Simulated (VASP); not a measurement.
# NaPt2 (Fd-3m) in VASP: single point with r2SCAN

Aim: the single point of NaPt2 with r2SCAN.

Everything below comes from runs of VASP 6.6.1. Logs are shortened: lines on timing, memory, paths and dates and some standing lists are left out, and cuts for length are marked.

## Step 1: The cell of the first run

The structure is cubic, space group Fd-3m (No. 227). Conventional cell: a = 7.515 Å, b = 7.515 Å, c = 7.515 Å, α = 90.00°, β = 90.00°, γ = 90.00°. Na (site symmetry -43m) has 12 Pt at 3.12 Å and 4 Na at 3.25 Å within 4.1 Å. Within 3.5 Å of Pt (site symmetry -3m) lie 6 Pt at 2.66 Å and 6 Na at 3.12 Å.

## Step 2: Single point, r2SCAN

The input, POSCAR:

```
NaPt2
1.0
    0.0000000000      3.7575086369      3.7575086369
    3.7575086369      0.0000000000      3.7575086369
    3.7575086369      3.7575086369      0.0000000000
Na Pt
2 4
Direct
    0.7500000000      0.7500000000      0.7500000000
    0.5000000000      0.5000000000      0.5000000000
    0.1250000000      0.1250000000      0.1250000000
    0.6250000000      0.1250000000      0.1250000000
    0.1250000000      0.1250000000      0.6250000000
    0.1250000000      0.6250000000      0.1250000000
```

The input, INCAR.step1:

```
PREC = Accurate
ENCUT = 520
ISMEAR = 1
SIGMA = 0.1
LREAL = False
LASPH = True
NELM = 60
NBANDS = 36
GGA = PE
ALGO = Normal
EDIFF = 1E-4
LWAVE = True
LCHARG = False
```

The input, INCAR.step2:

```
PREC = Accurate
ENCUT = 520
EDIFF = 1E-7
ISMEAR = 1
SIGMA = 0.1
LREAL = False
LASPH = True
NELM = 60
ALGO = Normal
ISIF = 2
LWAVE = False
LCHARG = False
METAGGA = R2SCAN
LMIXTAU = True
NBANDS = 36
ISTART = 1
```

The input, KPOINTS:

```
regular mesh
0
Gamma
  4 4 4
```

Potentials or basis: VASP PAW PBE potentials, release 64 (Na_pv, Pt).

The run is started by

```bash
$ cat potpaw_PBE.64/Na_pv/POTCAR potpaw_PBE.64/Pt/POTCAR > POTCAR
$ cp INCAR.step1 INCAR
$ mpirun -np 1 vasp_std > vasp.out
$ cp INCAR.step2 INCAR
$ mpirun -np 1 vasp_std > vasp.out
```

OUTCAR:

```text
PREC = Accurate
   ENCUT = 520
   EDIFF = 1E-7
   ISMEAR = 1
   LREAL = False
   LASPH = True
   NELM = 60
   ISIF = 2
   METAGGA = R2SCAN
   ISTART = 1

 ion  position               nearest neighbor table
   1  0.750  0.750  0.750-   4 3.12   6 3.12   4 3.12   5 3.12   5 3.12   6 3.12   3 3.12   6 3.12
                             3 3.12   3 3.12   4 3.12   5 3.12
   2  0.500  0.500  0.500-   5 3.12   6 3.12   4 3.12   5 3.12   4 3.12   6 3.12   3 3.12   3 3.12
                             3 3.12   4 3.12   5 3.12   6 3.12
   3  0.125  0.125  0.125-   4 2.66   5 2.66   6 2.66   5 2.66   6 2.66   4 2.66   2 3.12   1 3.12
                             2 3.12   1 3.12   2 3.12   1 3.12
   4  0.625  0.125  0.125-   3 2.66   5 2.66   6 2.66   3 2.66   5 2.66   6 2.66   1 3.12   2 3.12
                             1 3.12   2 3.12   1 3.12   2 3.12
   5  0.125  0.125  0.625-   3 2.66   3 2.66   4 2.66   6 2.66   6 2.66   4 2.66   2 3.12   1 3.12
                             2 3.12   1 3.12   1 3.12   2 3.12
   6  0.125  0.625  0.125-   3 2.66   5 2.66   3 2.66   4 2.66   5 2.66   4 2.66   2 3.12   1 3.12
                             2 3.12   1 3.12   1 3.12   2 3.12

  LATTYP: Found a face centered cubic cell.
 ALAT       =     7.5150172738

  Lattice vectors:

 A1 = (   0.0000000000,   3.7575086369,   3.7575086369)
 A2 = (   3.7575086369,   0.0000000000,   3.7575086369)
 A3 = (   3.7575086369,   3.7575086369,   0.0000000000)

Analysis of symmetry for initial positions (statically):
=====================================================================
 Subroutine PRICEL returns:
 Original cell was already a primitive cell.

 Routine SETGRP: Setting up the symmetry group for a
 face centered cubic supercell.

 Subroutine GETGRP returns: Found 48 space group operations
 (whereof 24 operations were pure point group operations)
 out of a pool of 48 trial point group operations.

The static configuration has the point symmetry T_d .
 The point group associated with its full space group is O_h .

Analysis of symmetry for dynamics (positions and initial velocities):
=====================================================================
 Subroutine PRICEL returns:
 Original cell was already a primitive cell.

 Routine SETGRP: Setting up the symmetry group for a
 face centered cubic supercell.

 Subroutine GETGRP returns: Found 48 space group operations
 (whereof 24 operations were pure point group operations)
 out of a pool of 48 trial point group operations.

The dynamic configuration has the point symmetry T_d .
 The point group associated with its full space group is O_h .
[... 93 lines left out ...]
   NSW    =      0    number of steps for IOM
   IBRION =     -1    ionic relax: 0-MD 1-quasi-New 2-CG
   NFREE  =      0    steps in history (QN), initial steepest desc. (CG)
   ISIF   =      2    stress and relaxation
   ISYM   =      2    0-nonsym 1-usesym 2-fastsym
   POTIM  = 0.5000    time-step for ionic-motion
   TEBEG  =    0.0;   TEEND  =   0.0 temperature during run
   PSTRESS=    0.0 pullay stress
   NELECT =      54.0000    total number of electrons
   NUPDOWN=      -1.0000    fix difference up-down
   EMIN   =  10.00;   EMAX   =-10.00  energy-range for DOS
   EFERMI =   0.00;   METHOD = LEGACY
   ISMEAR =     1;   SIGMA  =   0.10  broadening in eV -4-tet -1-fermi 0-gaus
   EFERMI_NEDOS =   21; number of points for ismear=-14 and -15
   IALGO  =     38    algorithm
   IMIX   =      4    mixing-type and parameters
     AMIX     =   0.40;   BMIX     =  1.00
     AMIX_MAG =   1.60;   BMIX_MAG =  1.00
  volume/ion in A,a.u.               =      17.68       119.34
  Fermi-wavevector in a.u.,A,eV,Ry     =   1.307062  2.469989 23.244334  1.708410
  Thomas-Fermi vector in A             =   2.437822
   LORBIT       =      0    0 simple, 1 ext, 2 COOP (PROOUT), +10 PAW based schemes
   METAGGA = R2SCAN    functional components
   LHFCALC =     F    Hartree Fock is set to
   AEXX    =    0.0000 exact exchange contribution
   IVDW    =     0    specifies the selected vdW correction
   LEPSILON=     F    determine dielectric tensor
   LRPA    =     F    only Hartree local field effects (RPA)
 non-spin polarized calculation
 Methfessel and Paxton  Order N= 1 SIGMA  =   0.10
  energy-cutoff  :      520.00
  volume of cell :      106.10
 maximum number of plane-waves:      2884
   NGX = 19   NGY = 19   NGZ = 19

 number of electron      54.0000004 magnetization

 Free energy of the ion-electron system (eV)
  ---------------------------------------------------
  ext. energy  EPLUGINS =         0.00000000
  ---------------------------------------------------
  free energy    TOTEN  =      -215.45776767 eV

  energy without entropy =     -215.45695350  energy(sigma->0) =     -215.45749628

 E-fermi :   5.8027     XC(G=0): -11.9651

 val. band max:        5.7906166174   @ k =   0.2500   0.0000   0.0000
 cond. band min:       5.9354879247   @ k =   0.2500   0.2500   0.0000
 fundamental gap:      0.1448713073
 Fermi energy:         5.8027338194

 k-point     1 :       0.0000    0.0000    0.0000
  band No.  band energies     occupation
      1     -18.0558      2.00000
      2     -18.0553      2.00000
      3     -18.0553      2.00000
      4     -18.0181      2.00000
      5     -18.0176      2.00000
      6     -18.0176      2.00000
[... 301 lines left out ...]
     35      16.6661      0.00000
     36      16.6663      0.00000

------------------------ aborting loop because EDIFF is reached ----------------------------------------

  FORCE on cell =-STRESS in cart. coord.  units (eV):
  Direction    XX          YY          ZZ          XY          YZ          ZX
  --------------------------------------------------------------------------------------
  -------------------------------------------------------------------------------------
  Total        0.0230047      0.0230047      0.0230047      0.0000000      0.0000000      0.0000000
  in kB        0.3473738      0.3473738      0.3473738      0.0000000      0.0000000      0.0000000
  external PRESSURE =       0.3473738 kB  Pullay stress =       0.0000000 kB

 VOLUME and BASIS-vectors are now :
 -----------------------------------------------------------------------------
  energy-cutoff  :      520.00
  volume of cell :      106.10
      direct lattice vectors                 reciprocal lattice vectors
     0.000000000  3.757508637  3.757508637    -0.133066893  0.133066893  0.133066893
     3.757508637  0.000000000  3.757508637     0.133066893 -0.133066893  0.133066893
     3.757508637  3.757508637  0.000000000     0.133066893  0.133066893 -0.133066893

 POSITION                                       TOTAL-FORCE (eV/Angst)
 -----------------------------------------------------------------------------------
      5.63626      5.63626      5.63626         0.000000      0.000000      0.000000
      3.75751      3.75751      3.75751        -0.000000     -0.000000     -0.000000
      0.93938      0.93938      0.93938        -0.000000      0.000000      0.000000
      0.93938      2.81813      2.81813        -0.000000      0.000000      0.000000
      2.81813      2.81813      0.93938        -0.000000      0.000000      0.000000
      2.81813      0.93938      2.81813        -0.000000      0.000000      0.000000
 -----------------------------------------------------------------------------------
    total drift:                                0.000000     -0.000000      0.000000

  FREE ENERGIE OF THE ION-ELECTRON SYSTEM (eV)
  ---------------------------------------------------
  free  energy   TOTEN  =      -215.4577676719 eV

  energy  without entropy=     -215.4569535032  energy(sigma->0) =     -215.45749628
```

It took 3.5 min on 1 thread of AMD EPYC (Zen 3), shared host; peak memory 0.23 GiB.

What came out:

| Property | Result |
| --- | --- |
| Free energy | -215.4578 eV |
| Pressure | 0.0 GPa |
| Band gap on the k mesh | zero (bands 27 and 28 overlap by 2.29 eV) |

Levels at points of the mesh, in eV from the Fermi level:
```csv
k point,band 23,band 24,band 25,band 26,band 27,band 28,band 29,band 30,band 31,band 32
"(0.00, 0.00, 0.00)",-0.63,-0.63,1.58,1.60,1.60,1.60,2.51,2.51,2.51,4.93
"(0.50, 0.00, 0.00)",-0.95,-0.95,-0.90,-0.63,-0.63,1.60,2.42,3.73,3.73,5.24
"(0.50, 0.50, 0.00)",-1.97,-1.97,-0.92,-0.92,-0.69,-0.69,2.91,2.91,3.44,3.44
```

Caveat: the k points lie up to 0.36 Å⁻¹ apart, too coarse for converged energies and pressures of a metal; the PAW data sets were made with another functional, which shifts forces and pressure a little; spin-orbit coupling is left out, which moves the levels of the heavy elements.

The gap in the log of VASP goes by the Fermi energy; the results here count the filled bands.